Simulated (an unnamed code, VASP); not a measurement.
## Al2O3 (liquid Al2O3 at 2500 K) in two plane-wave programs

Aim: how closely do two programs agree when they are given the same cell, functional and k mesh? Of the first pair: The structure shown is the start of the unnamed-code relaxation below; VASP solves that cell, so the two are compared at the walk's first step.

Main program and level: unnamed code; plane waves, with VASP 6.6.1 beside it; PBEsol.

### 1. Starting point

The cell holds 155 atoms: 62 Al and 93 O. Cell: a = 12.315 Å, b = 12.315 Å, c = 12.315 Å, α = 90.0°, β = 90.0°, γ = 90.0°. As first built, before any earlier steps moved the atoms or strained the cell (in the runner's words): 155 atoms (62 Al, 93 O) placed at random at 2.81 g/cm^3, melted at 4500 K for 20 ps at fixed volume with the Morse and Coulomb pair potential with partial charges (Pedone, Malavasi, Menziani, Cormack and Segre, J. Phys. Chem. B 110, 11780 (2006)). Snapshot at the end of a hold of 20 ps at 2500 K and fixed volume. The density is a measured one.

### 2. The unnamed code: relaxation, PBEsol

The unnamed code runs on its default PAW (the set named soft_2) files.

The two programs are compared at the cell with which this relaxation starts, whose forces are those of its first step.

Input file input.yaml:

```yaml
crystal:
  lattice:
    - [12.3153, 0.0, 0.0]
    - [0.0, 12.3153, 0.0]
    - [0.0, 0.0, 12.3153]
  atoms:
    - { symbol: Al, position: [0.69018, 0.39865, 0.33017] }
    - { symbol: Al, position: [0.26165, 0.1006, 0.09802] }
    - { symbol: Al, position: [0.65214, 0.14367, 0.33188] }
    - { symbol: Al, position: [0.05028, 0.2116, 0.62153] }
    - { symbol: Al, position: [0.83393, 0.64422, 0.36007] }
    - { symbol: Al, position: [0.05396, 0.31569, 0.204] }
    - { symbol: Al, position: [0.06793, 0.23088, 0.88787] }
    - { symbol: Al, position: [0.80644, 0.02644, 0.48332] }
    - { symbol: Al, position: [0.32121, 0.37707, 0.83272] }
    - { symbol: Al, position: [0.80446, 0.94794, 0.20128] }
    - { symbol: Al, position: [0.10476, 0.00795, 0.76083] }
    - { symbol: Al, position: [0.07274, 0.4597, 0.6883] }
    - { symbol: Al, position: [0.70705, 0.96717, 0.70218] }
    - { symbol: Al, position: [0.54638, 0.66223, 0.38638] }
    - { symbol: Al, position: [0.3247, 0.09943, 0.6274] }
    - { symbol: Al, position: [0.6612, 0.83467, 0.01016] }
    - { symbol: Al, position: [0.40966, 0.3299, 0.39629] }
    - { symbol: Al, position: [0.65882, 0.85465, 0.35875] }
    - { symbol: Al, position: [0.19869, 0.83672, 0.68468] }
    - { symbol: Al, position: [0.359, 0.57957, 0.96183] }
    - { symbol: Al, position: [0.23094, 0.33635, 0.03179] }
    - { symbol: Al, position: [0.59302, 0.58154, 0.1336] }
    - { symbol: Al, position: [0.41167, 0.0955, 0.30425] }
    - { symbol: Al, position: [0.45459, 0.99758, 0.91621] }
    - { symbol: Al, position: [0.83232, 0.32033, 0.94524] }
    - { symbol: Al, position: [0.12418, 0.51492, 0.35098] }
    - { symbol: Al, position: [0.15778, 0.73478, 0.89927] }
    - { symbol: Al, position: [0.47442, 0.80007, 0.07397] }
    - { symbol: Al, position: [0.94684, 0.21071, 0.39263] }
    - { symbol: Al, position: [0.87633, 0.81678, 0.55113] }
[... 119 atom lines left out ...]
    - { symbol: O, position: [0.48661, 0.56881, 0.23298] }
    - { symbol: O, position: [0.42011, 0.37922, 0.26826] }
    - { symbol: O, position: [0.40876, 0.99113, 0.40277] }
    - { symbol: O, position: [0.35655, 0.51915, 0.83672] }
    - { symbol: O, position: [0.94523, 0.25638, 0.27425] }
    - { symbol: O, position: [0.27703, 0.63214, 0.25114] }
kpoints:
  mp_grid: { grid: [1, 1, 1] }
hamiltonian:
  xc: pbesol
scf:
  occupations: { method: gaussian, width: 0.05 }
output:
  forces: true
relax:
  f_tol: 0.05
  max_steps: 200
```

Started as:

```console
dft run input.yaml --threads 4 --pin off --max-ram 8192MiB --backend cpu --events-out ev --progress --plain --runs-dir out
```

Numbers of over 12 decimals in the logs are rounded to 6 here.

Log:

```text
Engine: dft, x86_64-unknown-linux-gnu
Pseudopotentials: kind: paw
Pseudopotential: Al, paw, valence charge 3, recommended cutoff 420 eV (normal), Al.paw
Pseudopotential: O, paw, valence charge 6, recommended cutoff 420 eV (normal), O.paw
Functional definition: PBEsol
  exchange = pbesol_x
  correlation = pbesol_c
Crystal: 155 atoms, lattice volume = 1867.820 Å³
Basis set: ecut = 420 eV, 36377 PW (Γ), exchange–correlation on 180×180×180 points (8 copies of the dense FFT grid, shifted against one another)
Bands: 527, of which v1, the nominal top of the filled ones, is band 372 counted from 1 (371 counted from 0)
Symmetry: 1 space group operations
Space group: P1 (ITA 1), of the structure as read, at distance tolerance 1.2e-4 Å
k-points: 1
Non-local potential: Al, projectors of the file, l = 0: 2, l = 1: 2, l = 2: 1
Non-local potential: O, projectors of the file, l = 0: 2, l = 1: 2, l = 2: 1
PAW form: soft (Blöchl's): semilocal exchange-correlation on the pseudo side does not see the compensation charge
PAW frozen core: Al, regenerated for the run's functional, and the local potential with it (the file was generated under x = pbe(κ = 0.804, μ = 0.219515), c = pbe(β = 0.066725))
PAW frozen core: O, regenerated for the run's functional, and the local potential with it (the file was generated under x = pbe(κ = 0.804, μ = 0.219515), c = pbe(β = 0.066725))
PAW one-centre angular grid: Al, 110 points (default); XC on 64 Gauss nodes
PAW one-centre angular grid: O, 110 points (default); XC on 64 Gauss nodes
Initial density: superposition of atomic densities (neutral atoms: chi_scale 0, normalization atom), corrected by the library's trained network
Initial wavefunctions: pseudopotential atomic-orbital guess
Functional: x = pbesol(κ = 0.804, μ = 0.123457), c = pbesol(β = 0.046)
SCF iter   1: F=—  HF=-84808.843855 eV  |F-HF|=—  |Δ(HF+E_count)|=         —  Δρ=1.30e-2  dr2=2.69e0  ethr=1.77e-3  ⟨swp⟩=6.0  Hψ=2371  notcnv=0  defer=55
preconditioner: auto → Resta (q_TF=auto, 2.340 Å⁻¹)  ε∞=3.7  [insulator: Δε(μ)=0.871 eV  Ē_g=14.151 eV  σ=0.050 eV  W_gap=1.00  n_scr=436 (ndim 8)  ℏωp=23.4 eV  f_vac=0.046  D(μ)=0.00/eV (n_scr^D=0)  ε∞_Penn≈3.7]
SCF iter   2: F=—  HF=-84808.104533 eV  |F-HF|=—  |Δ(HF+E_count)|=   7.39e-1  Δρ=2.69e-3  dr2=1.32e-1  ethr=3.62e-4  ⟨swp⟩=3.0  Hψ=840  notcnv=0  defer=149
SCF iter   3: F=—  HF=-84808.089959 eV  |F-HF|=—  |Δ(HF+E_count)|=   1.46e-2  Δρ=1.26e-3  dr2=4.53e-2  ethr=1.78e-5  ⟨swp⟩=2.0  Hψ=670  notcnv=0  defer=149
SCF iter   4: F=—  HF=-84808.092660 eV  |F-HF|=—  |Δ(HF+E_count)|=   2.70e-3  Δρ=1.18e-3  dr2=2.49e-2  ethr=6.09e-6  ⟨swp⟩=2.0  Hψ=821  notcnv=0  defer=149
SCF iter   5: F=—  HF=-84808.087455 eV  |F-HF|=—  |Δ(HF+E_count)|=   5.20e-3  Δρ=1.96e-4  dr2=9.79e-4  ethr=3.35e-6  ⟨swp⟩=2.0  Hψ=671  notcnv=0  defer=149
SCF iter   6: F=—  HF=-84808.087599 eV  |F-HF|=—  |Δ(HF+E_count)|=   1.44e-4  Δρ=1.53e-4  dr2=3.82e-4  ethr=1.32e-7  ⟨swp⟩=2.0  Hψ=750  notcnv=0  defer=149
SCF iter   7: F=-84808.087572 eV  HF=-84808.087558 eV  |F-HF|=1.36e-5  |Δ(HF+E_count)|=   4.10e-5  Δρ=2.96e-5  dr2=1.85e-5  ethr=8.40e-9  ⟨swp⟩=2.0  Hψ=1651  notcnv=0
SCF 1 converged in 7 iterations: F = -84808.087572 eV  dr2 = 1.85e-5
  greatest PAW one-centre occupation: 0.877 electrons in one spin orbital (limit 2), on the O atom at site 104 (counted from 0), in its partial waves of l = 0
relax step   1: F+E_penalty+E_count = -84808.08757166 eV  Δ(F+E_penalty+E_count) = +0.000e0 eV  max|allowed force component| = 1.227e1 eV/Å  Δτ_max = 0.0000 Å  (7 SCF iters, dr2 threshold 6.25e-5 eV, accepted)
Initial density: handed on by an earlier stage of this run
Initial wavefunctions: those handed on with the density
iter 1 solved again at ethr=6.05e-4 eV; its pass at ethr=3.10e-3 eV (dr2=4.50e0 eV) is discarded
SCF iter   1: F=—  HF=-84839.271534 eV  |F-HF|=—  |Δ(HF+E_count)|=         —  Δρ=1.66e-2  dr2=4.54e0  ethr=6.05e-4  ⟨swp⟩=1.0  Hψ=1841  notcnv=0  defer=145
preconditioner: auto → Resta (q_TF=auto, 2.340 Å⁻¹)  ε∞=3.6  [insulator: Δε(μ)=1.359 eV  Ē_g=14.437 eV  σ=0.050 eV  W_gap=1.00  n_scr=436 (ndim 8)  ℏωp=23.4 eV  f_vac=0.047  D(μ)=0.00/eV (n_scr^D=0)  ε∞_Penn≈3.6]
SCF iter   2: F=—  HF=-84838.166695 eV  |F-HF|=—  |Δ(HF+E_count)|=    1.10e0  Δρ=7.84e-3  dr2=1.08e0  ethr=6.05e-4  ⟨swp⟩=2.0  Hψ=756  notcnv=0  defer=145
SCF iter   3: F=—  HF=-84837.924014 eV  |F-HF|=—  |Δ(HF+E_count)|=   2.43e-1  Δρ=4.24e-3  dr2=2.84e-1  ethr=1.45e-4  ⟨swp⟩=2.0  Hψ=802  notcnv=0  defer=151
SCF iter   4: F=—  HF=-84837.863402 eV  |F-HF|=—  |Δ(HF+E_count)|=   6.06e-2  Δρ=8.48e-4  dr2=1.48e-2  ethr=3.81e-5  ⟨swp⟩=2.0  Hψ=697  notcnv=0  defer=151
SCF iter   5: F=—  HF=-84837.868132 eV  |F-HF|=—  |Δ(HF+E_count)|=   4.73e-3  Δρ=6.21e-4  dr2=6.32e-3  ethr=1.98e-6  ⟨swp⟩=2.0  Hψ=748  notcnv=0  defer=151
[...]
- { symbol: Al, position: [0.589581, 0.425806, 0.921157] }
    - { symbol: Al, position: [0.566274, 0.217615, 0.915034] }
    - { symbol: Al, position: [0.075531, 1.006944, 0.963763] }
    - { symbol: Al, position: [0.790329, 0.491181, 0.150050] }
    - { symbol: Al, position: [0.213838, 0.204625, 0.408724] }
    - { symbol: Al, position: [0.750897, 0.538618, 0.751547] }
    - { symbol: Al, position: [0.850010, 0.692862, 0.069524] }
    - { symbol: Al, position: [0.802856, 0.035243, 0.994228] }
    - { symbol: Al, position: [0.023564, 0.843262, 0.261870] }
    - { symbol: Al, position: [0.974379, 0.596520, 0.888874] }
    - { symbol: Al, position: [0.471135, 0.935537, 0.684409] }
    - { symbol: Al, position: [0.482955, 0.557218, 0.756111] }
    - { symbol: Al, position: [0.876665, 0.406418, 0.526761] }
    - { symbol: Al, position: [0.474314, 0.245991, 0.147871] }
    - { symbol: O, position: [0.580592, 0.742234, 0.110600] }
    - { symbol: O, position: [0.784461, 0.470942, 0.625109] }
    - { symbol: O, position: [0.330330, 0.267456, 0.710443] }
    - { symbol: O, position: [0.497826, 0.893713, 0.0036425] }
    - { symbol: O, position: [0.117225, 0.306642, 0.075977] }
    - { symbol: O, position: [0.807821, 0.791083, 0.975432] }
    - { symbol: O, position: [0.332344, 0.232484, 0.092192] }
    - { symbol: O, position: [0.143553, 0.930382, 0.265383] }
    - { symbol: O, position: [0.281552, 0.413289, 0.311478] }
    - { symbol: O, position: [0.932795, 0.270081, 0.510842] }
    - { symbol: O, position: [0.826819, 0.366644, 0.094303] }
    - { symbol: O, position: [0.047755, 0.606437, 0.359122] }
    - { symbol: O, position: [0.496262, 0.699267, 0.750444] }
    - { symbol: O, position: [0.943725, -0.034787, 0.211822] }
    - { symbol: O, position: [0.293827, 0.797625, 0.373973] }
    - { symbol: O, position: [0.068226, 0.532161, 0.805000] }
    - { symbol: O, position: [0.145514, 0.304164, 0.494456] }
    - { symbol: O, position: [0.455836, 0.497379, 0.631383] }
    - { symbol: O, position: [0.690404, 0.315341, 0.905205] }
    - { symbol: O, position: [-0.00495588, 0.742111, 0.868135] }
    - { symbol: O, position: [0.220665, 0.788717, 0.753738] }
    - { symbol: O, position: [0.278398, 0.171776, 0.538463] }
    - { symbol: O, position: [0.929330, -0.026288, 0.963362] }
    - { symbol: O, position: [0.407985, 0.614372, 0.448603] }
[...]
- { symbol: O, position: [0.879567, 0.563068, 0.236331] }
    - { symbol: O, position: [0.730509, 0.946703, 0.086962] }
    - { symbol: O, position: [0.483041, 0.592842, 0.242207] }
    - { symbol: O, position: [0.449530, 0.370084, 0.214812] }
    - { symbol: O, position: [0.387267, 0.968656, 0.371271] }
    - { symbol: O, position: [0.369184, 0.512826, 0.840212] }
    - { symbol: O, position: [0.939657, 0.236733, 0.253899] }
    - { symbol: O, position: [0.255036, 0.598252, 0.250936] }
```

The job ended after 4.9 min (4 threads of Intel Xeon Platinum 8488C (Sapphire Rapids), shared host; peak memory 2.8 GiB).

### 3. VASP: single point, PBEsol, start cell, pair 1

The same cell, functional, mesh and smearing now go to VASP, with its own data sets.

Lines of VASP's logs that name or quote its potential files are left out.

Input file INCAR:

```
SYSTEM = Al2O3
PREC = Accurate
ENCUT = 520
EDIFF = 1E-06
NELM = 120
ISMEAR = 0
SIGMA = 0.05
LREAL = Auto
ALGO = Normal
GGA = PS
NBANDS = 480
LORBIT = 11
LWAVE = .FALSE.
LCHARG = .FALSE.
ISIF = 2
LASPH = .TRUE.
GGA_COMPAT = .FALSE.
EFERMI = MIDGAP
```

Input file POSCAR:

```
Al2O3
1.0
   12.3153000000      0.0000000000      0.0000000000
    0.0000000000     12.3153000000      0.0000000000
    0.0000000000      0.0000000000     12.3153000000
Al O
62 93
Direct
    0.6901821312      0.3986504592      0.3301665408
    0.2616501425      0.1005984426      0.0980162887
    0.6521400209      0.1436668209      0.3318798568
    0.0502789213      0.2115985806      0.6215276932
    0.8339301519      0.6442230396      0.3600724302
    0.0539572727      0.3156886150      0.2039982786
    0.0679317597      0.2308835351      0.8878711846
    0.8064440168      0.0264386576      0.4833174994
    0.3212102019      0.3770675501      0.8327202748
    0.8044627415      0.9479428029      0.2012780850
    0.1047639928      0.0079494612      0.7608259645
    0.0727387883      0.4596964751      0.6882982956
    0.7070473314      0.9671709175      0.7021834628
    0.5463772705      0.6622331571      0.3863811681
    0.3247017937      0.0994291653      0.6273984393
    0.6612019196      0.8346690702      0.0101580960
    0.4096611532      0.3298985814      0.3962875448
    0.6588227652      0.8546523430      0.3587488734
    0.1986878111      0.8367234253      0.6846767842
    0.3590005928      0.5795717522      0.9618279701
    0.2309403750      0.3363539662      0.0317897250
    0.5930184405      0.5815367876      0.1335980447
    0.4116667885      0.0954990946      0.3042475620
    0.4545890072      0.9975802457      0.9162099177
    0.8323223957      0.3203332440      0.9452388492
    0.1241788669      0.5149204648      0.3509780517
    0.1577793476      0.7347770659      0.8992716377
    0.4744180004      0.8000698318      0.0739730254
    0.9468384855      0.2107135027      0.3926335534
    0.8763326919      0.8167807524      0.5511274593
[... 119 atom lines left out ...]
    0.4866060916      0.5688127776      0.2329784902
    0.4201115685      0.3792193450      0.2682598069
    0.4087598353      0.9911329809      0.4027672895
    0.3565483585      0.5191509748      0.8367234253
    0.9452307293      0.2563802749      0.2742523528
    0.2770293862      0.6321405081      0.2511428873
```

Input file KPOINTS:

```
Automatic mesh
0
Gamma
1 1 1
0 0 0
```

PAW data sets: Al and O (PBE family, release 64).

Started as:

```console
export OMP_NUM_THREADS=4
mpirun -np 1 vasp_gam
```

Log:

```text
[banner, memory and clock lines left out]
running    1 mpi-ranks, on    1 nodes
[...]
Offloading initialized ...    1 GPUs detected
[...]
|                                                                             |
|               ----> ADVICE to this user running VASP <----                  |
|                                                                             |
|     You enforced a specific xc type in the INCAR file but a different       |
|     [... a line on the potential file left out ...]
|     I HOPE YOU KNOW WHAT YOU ARE DOING!                                     |
|                                                                             |

 LDA part: xc-table for (Slater+PW92), standard interpolation
 POSCAR, INCAR and KPOINTS ok, starting setup
[...]
entering main loop
       N       E                     dE             d eps       ncg     rms          rms(c)
DAV:   1     0.623686306759E+04    0.62369E+04   -0.42860E+05   984   0.151E+03
DAV:   2    -0.684254228482E+03   -0.69211E+04   -0.66381E+04  1184   0.355E+02
DAV:   3    -0.127375334877E+04   -0.58950E+03   -0.58396E+03  1120   0.109E+02
DAV:   4    -0.128542375735E+04   -0.11670E+02   -0.11608E+02  1120   0.167E+01
[...]
DAV:  19    -0.110398985803E+04   -0.14224E-05   -0.63441E-06  1096   0.498E-03    0.548E-03
DAV:  20    -0.110398985904E+04   -0.10070E-05   -0.23155E-06   792   0.406E-03    0.286E-03
DAV:  21    -0.110398985918E+04   -0.14628E-06   -0.14554E-06   744   0.249E-03
   1 F= -.11039899E+04 E0= -.11039899E+04  d E =-.176644E-18
```

Hardware: 1 × NVIDIA H100 80GB HBM3 (shared with other runs) with 1 MPI rank × 4 threads of AMD EPYC 7R13 (Zen 3), shared host.

[end of part 1 of 2]

[Lines on the potential files, build, host, timing and source positions are cut from VASP's logs without a mark.]

[Logs are printed without paths, hosts, clocks, repeated set-up lines and the standing remarks that a program may print on its own settings, such as how far it seeks lower states.]

[Hosts, paths, dates, database ids (printed as entryN), source tags and the programs' standing remarks are cut or masked in the printed files.]

[VASP runs that did not converge can be left out without a line of their own.]
